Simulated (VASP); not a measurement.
# B9Pb (a cell with a defect) in VASP: single point with PBE

Aim: the single point of B9Pb (a cell with a defect) with PBE.

Everything below comes from runs of VASP 6.6.1. Logs are shortened: lines on timing, memory, paths and dates and some standing lists are left out, and cuts for length are marked.

**1. The cell of the first run**

The cell holds a defect, 20 atoms: a = 5.970 Å, b = 5.970 Å, c = 7.311 Å, α = 90.00°, β = 90.00°, γ = 120.00°.

**2. Single point, PBE**

INCAR reads:

```
PREC     = Accurate       # precision mode
ENCUT    = 420            # plane-wave cutoff, eV
EDIFF    = 1E-6           # SCF threshold, eV
ISMEAR   = 1              # smearing method
SIGMA    = 0.05           # smearing width, eV
LREAL    = False          # projectors in reciprocal space
LASPH    = True           # aspherical terms in the spheres
NELM     = 120            # most SCF steps
ALGO     = Normal         # electronic algorithm
ISIF     = 2              # what is computed and relaxed
LWAVE    = False          # write WAVECAR
LCHARG   = False          # write CHGCAR
GGA      = PE             # functional
NBANDS   = 57             # bands
GGA_COMPAT= False
```

KPOINTS reads:

```
Automatic mesh
0
Gamma
  6 6 4
```

POSCAR reads:

```
B9Pb
1.0
    0.0000000000     -4.2212935479      4.2212935479
   -4.2212935479      4.2212935479      0.0000000000
   -4.2212935479     -4.2212935479     -4.2212935479
B Pb
18 2
Direct
    0.7824338224      0.5310932728      0.2563086213
    0.4288381221      0.8662038518      0.9380497400
    0.0846662181      0.1959642528      0.6020384495
    0.8662038518      0.4288381221      0.0619502600
    0.5310932728      0.7824338224      0.7436913787
    0.1959642528      0.0846662181      0.3979615505
    0.4689067272      0.2175661776      0.2563086213
    0.1337961482      0.5711618779      0.9380497400
    0.8040357472      0.9153337819      0.6020384495
    0.7697187583      0.2302812417      0.2618063819
    0.4314673042      0.5685326958      0.9364710301
    0.0997348623      0.9002651377      0.6019960912
    0.5685326958      0.4314673042      0.0635289699
    0.2302812417      0.7697187583      0.7381936181
    0.9002651377      0.0997348623      0.3980039088
    0.5711618779      0.1337961482      0.0619502600
    0.2175661776      0.4689067272      0.7436913787
    0.9153337819      0.8040357472      0.3979615505
    0.5000000000      0.5000000000      0.5000000000
    1.0000000000      1.0000000000      1.0000000000
```

Potentials or basis: VASP PAW PBE potentials, release 64 (B, Pb_d).

The run is started by

```
$ cat potpaw_PBE.64/B/POTCAR potpaw_PBE.64/Pb_d/POTCAR > POTCAR
$ mpirun -np 1 vasp_std > vasp.out
```

OUTCAR:

```text
PREC = Accurate
   ENCUT = 420
   EDIFF = 1E-6
   ISMEAR = 1
   LREAL = False
   LASPH = True
   NELM = 120
   ISIF = 2
   GGA = PE

 ion  position               nearest neighbor table
   1  0.782  0.531  0.256-   4 1.72  18 1.75  10 1.76  13 1.79   7 1.87  19 2.40  20 3.07
   2  0.429  0.866  0.938-  16 1.65   5 1.72   8 1.76  11 1.78  14 1.79  20 3.07  20 3.12
   3  0.085  0.196  0.602-   9 1.68  17 1.75  15 1.77  12 1.81   6 1.88  19 2.34  20 3.08
   4  0.866  0.429  0.062-   8 1.65   1 1.72  16 1.76  13 1.78  10 1.79  20 3.07  20 3.12
   5  0.531  0.782  0.744-   2 1.72   9 1.75  14 1.76  11 1.79  17 1.87  19 2.40  20 3.07
   6  0.196  0.085  0.398-  18 1.68   7 1.75  12 1.77  15 1.81   3 1.88  19 2.34  20 3.08
   7  0.469  0.218  0.256-  16 1.72   6 1.75  10 1.76  13 1.79   1 1.87  19 2.40  20 3.07
   8  0.134  0.571  0.938-   4 1.65  17 1.72   2 1.76  11 1.78  14 1.79  20 3.07  20 3.12
   9  0.804  0.915  0.602-   3 1.68   5 1.75  15 1.77  12 1.81  18 1.88  19 2.34  20 3.08
  10  0.770  0.230  0.262-  15 1.68   7 1.76   1 1.76   4 1.79  16 1.79  20 3.06
  11  0.431  0.569  0.936-  13 1.69   8 1.78   2 1.78   5 1.79  17 1.79  20 3.10  20 3.10
  12  0.100  0.900  0.602-  14 1.68   6 1.77  18 1.77   3 1.81   9 1.81  20 3.09
  13  0.569  0.431  0.064-  11 1.69   4 1.78  16 1.78   1 1.79   7 1.79  20 3.10  20 3.10
  14  0.230  0.770  0.738-  12 1.68   5 1.76  17 1.76   2 1.79   8 1.79  20 3.06
  15  0.900  0.100  0.398-  10 1.68   9 1.77   3 1.77   6 1.81  18 1.81  20 3.09
  16  0.571  0.134  0.062-   2 1.65   7 1.72   4 1.76  13 1.78  10 1.79  20 3.07  20 3.12
  17  0.218  0.469  0.744-   8 1.72   3 1.75  14 1.76  11 1.79   5 1.87  19 2.40  20 3.07
  18  0.915  0.804  0.398-   6 1.68   1 1.75  12 1.77  15 1.81   9 1.88  19 2.34  20 3.08
  19  0.500  0.500  0.500-   3 2.34   6 2.34   9 2.34  18 2.34   7 2.40   5 2.40  17 2.40   1 2.40

  20  0.000  0.000  0.000-  10 3.06  14 3.06   7 3.07   1 3.07   5 3.07  17 3.07  16 3.07   2 3.07
                             4 3.07   8 3.07   6 3.08   9 3.08   3 3.08  18 3.08  15 3.09  12 3.09

  LATTYP: Found a hexagonal cell.
 ALAT       =     5.9698105862
 C/A-ratio  =     1.2247448714

  Lattice vectors:

 A1 = (   0.0000000000,  -4.2212935479,   4.2212935479)
 A2 = (  -4.2212935479,   4.2212935479,   0.0000000000)
 A3 = (  -4.2212935479,  -4.2212935479,  -4.2212935479)

Analysis of symmetry for initial positions (statically):
=====================================================================
 Subroutine PRICEL returns:
 Original cell was already a primitive cell.

 Routine SETGRP: Setting up the symmetry group for a
 hexagonal supercell.

 Subroutine GETGRP returns: Found  4 space group operations
 (whereof  4 operations were pure point group operations)
 out of a pool of 24 trial point group operations.

The static configuration has the point symmetry C_2h.

Analysis of symmetry for dynamics (positions and initial velocities):
=====================================================================
 Subroutine PRICEL returns:
 Original cell was already a primitive cell.

 Routine SETGRP: Setting up the symmetry group for a
 hexagonal supercell.

 Subroutine GETGRP returns: Found  4 space group operations
 (whereof  4 operations were pure point group operations)
 out of a pool of 24 trial point group operations.

The dynamic configuration has the point symmetry C_2h.

 Subroutine INISYM returns: Found  4 space group operations
 (whereof  4 operations are pure point group operations),
 and found     1 'primitive' translations

----------------------------------------------------------------------------------------

                                     Primitive cell

  volume of cell :     225.6617

  direct lattice vectors                    reciprocal lattice vectors
     0.000000000 -4.221293548  4.221293548    -0.078964737 -0.078964737  0.157929473
    -4.221293548  4.221293548  0.000000000    -0.157929473  0.078964737  0.078964737
    -4.221293548 -4.221293548 -4.221293548    -0.078964737 -0.078964737 -0.078964737

  length of vectors
     5.969810586  5.969810586  7.311494899     0.193423312  0.193423312  0.136770936

  position of ions in fractional coordinates (direct lattice)
     0.782433822  0.531093273  0.256308621
     0.428838122  0.866203852  0.938049740
     0.084666218  0.195964253  0.602038450
     0.866203852  0.428838122  0.061950260
     0.531093273  0.782433822  0.743691379
     0.195964253  0.084666218  0.397961550
[... 12 lines left out ...]
     0.500000000  0.500000000  0.500000000
     0.000000000  0.000000000  0.000000000

  ion indices of the primitive-cell ions
   primitive index   ion index
                 1           1
                 2           2
                 3           3
                 4           4
                 5           5
                 6           6
[... 12 lines left out ...]
                19          19
                20          20

----------------------------------------------------------------------------------------

 KPOINTS: Automatic mesh

Automatic generation of k-mesh.
 Grid dimensions read from file:
 generate k-points for:    6    6    4

 Generating k-lattice:

  Cartesian coordinates                     Fractional coordinates (reciprocal lattice)
    -0.013160789 -0.013160789  0.026321579     0.166666667  0.000000000  0.000000000
    -0.026321579  0.013160789  0.013160789     0.000000000  0.166666667  0.000000000
    -0.019741184 -0.019741184 -0.019741184     0.000000000  0.000000000  0.250000000

  Length of vectors
     0.032237219  0.032237219  0.034192734

  Shift w.r.t. Gamma in fractional coordinates (k-lattice)
     0.000000000  0.000000000  0.000000000

 Subroutine IBZKPT returns following result:
 ===========================================

 Found     47 irreducible k-points:

 Following reciprocal coordinates:
            Coordinates               Weight
  0.000000  0.000000  0.000000      1.000000
  0.166667  0.000000  0.000000      4.000000
 -0.166667  0.166667  0.000000      2.000000
  0.333333  0.000000  0.000000      4.000000
 -0.333333  0.333333  0.000000      2.000000
  0.500000  0.000000  0.000000      2.000000
[... 16 lines left out ...]
  0.500000  0.000000  0.250000      4.000000
  0.500000  0.500000  0.250000      2.000000
 [... further k-points ...]
   k-points           NKPTS =     47   k-points in BZ     NKDIM =     47   number of bands    NBANDS=     57
   number of dos      NEDOS =    301   number of ions     NIONS =     20
   total plane-waves  NPLWV =  80000
   dimension x,y,z NGX =    40 NGY =   40 NGZ =   50
   dimension x,y,z NGXF=    80 NGYF=   80 NGZF=  100
   ions per type =              18   2
   NGX,Y,Z   is equivalent  to a cutoff of  11.14, 11.14, 11.37 a.u.
   NGXF,Y,Z  is equivalent  to a cutoff of  22.28, 22.28, 22.74 a.u.
 SYSTEM =  unknown system
   PREC   = accura    normal or accurate (medium, high low for compatibility)
   ISTART =      0    job   : 0-new  1-cont  2-samecut
   ICHARG =      2    charge: 1-file 2-atom 10-const
   ISPIN  =      1    spin polarized calculation?
   LNONCOLLINEAR =      F non collinear calculations
   LSORBIT =      F    spin-orbit coupling
   LASPH  =      T    aspherical Exc in radial PAW
   ENCUT  =  420.0 eV  30.87 Ry    5.56 a.u.   9.98  9.98 12.22*2*pi/ulx,y,z
   NELM   =    120;   NELMIN=  2; NELMDL= -5     # of ELM steps
   EDIFF  = 0.1E-05   stopping-criterion for ELM
   LREAL  =      F    real-space projection
   EDIFFG = 0.1E-04   stopping-criterion for IOM
   NSW    =      0    number of steps for IOM
   IBRION =     -1    ionic relax: 0-MD 1-quasi-New 2-CG
   NFREE  =      0    steps in history (QN), initial steepest desc. (CG)
   ISIF   =      2    stress and relaxation
   ISYM   =      2    0-nonsym 1-usesym 2-fastsym
   POTIM  = 0.5000    time-step for ionic-motion
   TEBEG  =    0.0;   TEEND  =   0.0 temperature during run
   PSTRESS=    0.0 pullay stress
   NELECT =      82.0000    total number of electrons
   NUPDOWN=      -1.0000    fix difference up-down
   EMIN   =  10.00;   EMAX   =-10.00  energy-range for DOS
   EFERMI =   0.00;   METHOD = LEGACY
   ISMEAR =     1;   SIGMA  =   0.05  broadening in eV -4-tet -1-fermi 0-gaus
   EFERMI_NEDOS =   21; number of points for ismear=-14 and -15
   IALGO  =     38    algorithm
   IMIX   =      4    mixing-type and parameters
     AMIX     =   0.40;   BMIX     =  1.00
     AMIX_MAG =   1.60;   BMIX_MAG =  1.00
  volume/ion in A,a.u.               =      11.28        76.14
  Fermi-wavevector in a.u.,A,eV,Ry     =   1.168226  2.207627 18.568573  1.364752
  Thomas-Fermi vector in A             =   2.304715
   LORBIT       =      0    0 simple, 1 ext, 2 COOP (PROOUT), +10 PAW based schemes
   GGA     = PE    functional components
   LHFCALC =     F    Hartree Fock is set to
   AEXX    =    0.0000 exact exchange contribution
   IVDW    =     0    specifies the selected vdW correction
   LEPSILON=     F    determine dielectric tensor
   LRPA    =     F    only Hartree local field effects (RPA)
 non-spin polarized calculation
 Methfessel and Paxton  Order N= 1 SIGMA  =   0.05
  energy-cutoff  :      420.00
  volume of cell :      225.66
 maximum number of plane-waves:      4434
   NGX = 19   NGY = 19   NGZ = 25

 number of electron      81.9999973 magnetization

 Free energy of the ion-electron system (eV)
  ---------------------------------------------------
  ext. energy  EPLUGINS =         0.00000000
  ---------------------------------------------------
  free energy    TOTEN  =      -120.65268654 eV

  energy without entropy =     -120.65312919  energy(sigma->0) =     -120.65283409

 E-fermi :   4.0401     XC(G=0): -10.0331

 val. band max:        4.0385658316   @ k =  -0.1667   0.3333   0.2500
 cond. band min:       4.0776828796   @ k =   0.3333   0.3333   0.2500
 fundamental gap:      0.0391170480
 Fermi energy:         4.0400908310

 k-point     1 :       0.0000    0.0000    0.0000
  band No.  band energies     occupation
      1     -13.6862      2.00000
      2     -13.5721      2.00000
      3     -13.5636      2.00000
      4     -13.3976      2.00000
      5     -13.3638      2.00000
      6     -12.7734      2.00000
[... 45 lines left out ...]
     52       9.8937      0.00000
     53      10.2896      0.00000
[... 1286 lines left out ...]
     52       9.1525      0.00000
     53       9.5431      0.00000

 [... further k-points ...]

 [bands above 53 left out]

------------------------ aborting loop because EDIFF is reached ----------------------------------------

  FORCE on cell =-STRESS in cart. coord.  units (eV):
  Direction    XX          YY          ZZ          XY          YZ          ZX
  --------------------------------------------------------------------------------------
  -------------------------------------------------------------------------------------
  Total        9.7385772     -1.9045765      9.7385772      0.5053224      0.5053222     -1.0828495
  in kB       69.1429932    -13.5223166     69.1429932      3.5877421      3.5877408     -7.6881310
  external PRESSURE =      41.5878899 kB  Pullay stress =       0.0000000 kB

 VOLUME and BASIS-vectors are now :
 -----------------------------------------------------------------------------
  energy-cutoff  :      420.00
  volume of cell :      225.66
      direct lattice vectors                 reciprocal lattice vectors
     0.000000000 -4.221293548  4.221293548    -0.078964737 -0.078964737  0.157929473
    -4.221293548  4.221293548  0.000000000    -0.157929473  0.078964737  0.078964737
    -4.221293548 -4.221293548 -4.221293548    -0.078964737 -0.078964737 -0.078964737

 POSITION                                       TOTAL-FORCE (eV/Angst)
 -----------------------------------------------------------------------------------
     -3.32385     -2.14294      2.22093        -0.031542     -0.003229      0.005168
     -7.61628     -2.11353     -2.14953        -0.010567     -0.005223      0.003573
     -3.36860     -2.07156     -2.18398        -0.031810     -0.009903     -0.005146
     -2.07176     -2.10776      3.39499        -0.003573      0.005223      0.010567
     -6.44222     -2.07836     -0.89744        -0.005168      0.003229      0.031542
     -2.03731     -2.14973     -0.85269         0.005146      0.009903      0.031810
[... 12 lines left out ...]
     -4.22129     -2.11065      0.00000        -0.000000      0.000000     -0.000000
      0.00000      0.00000      0.00000        -0.000000      0.000000     -0.000000
 -----------------------------------------------------------------------------------
    total drift:                               -0.000000      0.000000      0.000000

  FREE ENERGIE OF THE ION-ELECTRON SYSTEM (eV)
  ---------------------------------------------------
  free  energy   TOTEN  =      -120.6526865400 eV

  energy  without entropy=     -120.6531291876  energy(sigma->0) =     -120.65283409
```

Wall time 8.3 min (1 thread of Intel Xeon Platinum 8375C at 2.90GHz (Ice Lake), shared host); peak memory 0.46 GiB.

What came out:

| Item | Value |
| --- | --- |
| Free energy | -120.6527 eV |
| Pressure | 4.2 GPa |
| Largest force | 0.041 eV/Å |
| Band gap on the k mesh | zero (bands 41 and 42 overlap by 0.78 eV) |

Forces in eV/Å, atoms in the order of the input:
```
B   -0.032 -0.003  0.005
B   -0.011 -0.005  0.004
B   -0.032 -0.010 -0.005
B   -0.004  0.005  0.011
B   -0.005  0.003  0.032
B    0.005  0.010  0.032
B    0.005 -0.003 -0.032
B    0.004 -0.005 -0.011
B   -0.005 -0.010 -0.032
B    0.005 -0.040  0.005
B    0.001 -0.023  0.001
B    0.002 -0.005  0.002
B   -0.001  0.023 -0.001
B   -0.005  0.040 -0.005
B   -0.002  0.005 -0.002
B    0.011  0.005 -0.004
B    0.032  0.003 -0.005
B    0.032  0.010  0.005
Pb   0.000  0.000  0.000
Pb   0.000  0.000  0.000
```

Stress tensor (GPa, compression positive):
```
 6.91  0.36 -0.77
 0.36 -1.35  0.36
-0.77  0.36  6.91
```

Caveat: spin-orbit coupling is left out, which moves the levels of the heavy elements.

The gap in the log of VASP goes by the Fermi energy; the results here count the filled bands.